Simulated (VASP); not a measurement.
## Nb2CN: single point with PBEsol

The system is Nb2CN.

```
Nb C N
1.0
     1.60154    0.92465    5.23286
    -1.60154    0.92465    5.23286
     0.00000   -1.84930    5.23286
Nb C N
2 1 1
Direct
  0.74340 0.74340 0.74340
  0.25660 0.25660 0.25660
  0.00000 0.00000 0.00000
  0.50000 0.50000 0.50000
```

```json
{
  "Program": "VASP 6.6.1",
  "Task": "single point",
  "Functional": "PBEsol",
  "Potentials or basis": "VASP PAW PBE potentials, release 64 (Nb_sv, C, N)",
  "Cutoff": "520 eV",
  "k mesh": "8 × 8 × 8",
  "Occupations": "methfessel-paxton, width 0.1 eV",
  "Spin": "no spin polarisation",
  "Dipole correction": "no",
  "Further INCAR settings": "ALGO = Normal; EDIFF = 1e-06; NBANDS = 26"
}
```

The pressure is -19.3 GPa and the largest force is 0.220 eV/Å. The band gap on the k mesh is zero (an odd number of electrons rules out a gap without spin polarisation).

Forces on the atoms (eV/Å):
```
Nb   0.000  0.000 -0.220
Nb   0.000  0.000  0.220
C    0.000  0.000  0.000
N    0.000  0.000  0.000
```

Stress tensor (GPa, compression positive):
```
-19.41   0.00   0.00
  0.00 -19.41   0.00
  0.00   0.00 -19.01
```

Levels at points of the mesh, in eV from the Fermi level:
```csv
k point,band 15,band 16,band 17,band 18,band 19,band 20
"(0.00, 0.00, 0.00)",-1.74,-1.74,-1.54,-1.54,-1.33,0.17
"(0.50, 0.00, 0.00)",-4.47,-4.29,-1.91,0.14,1.91,2.37
"(0.50, 0.50, 0.00)",-4.20,-2.61,-2.50,1.65,1.68,1.85
"(0.50, 0.50, 0.50)",-4.28,-4.28,-0.66,-0.66,-0.10,0.57
```

Wall time 2.2 min on 1 thread of AMD EPYC 9R45 96-Core Processor (Zen 5) (shared host), peak memory 0.26 GiB.

Caveat: the PAW data sets were made with another functional, which shifts forces and pressure a little.
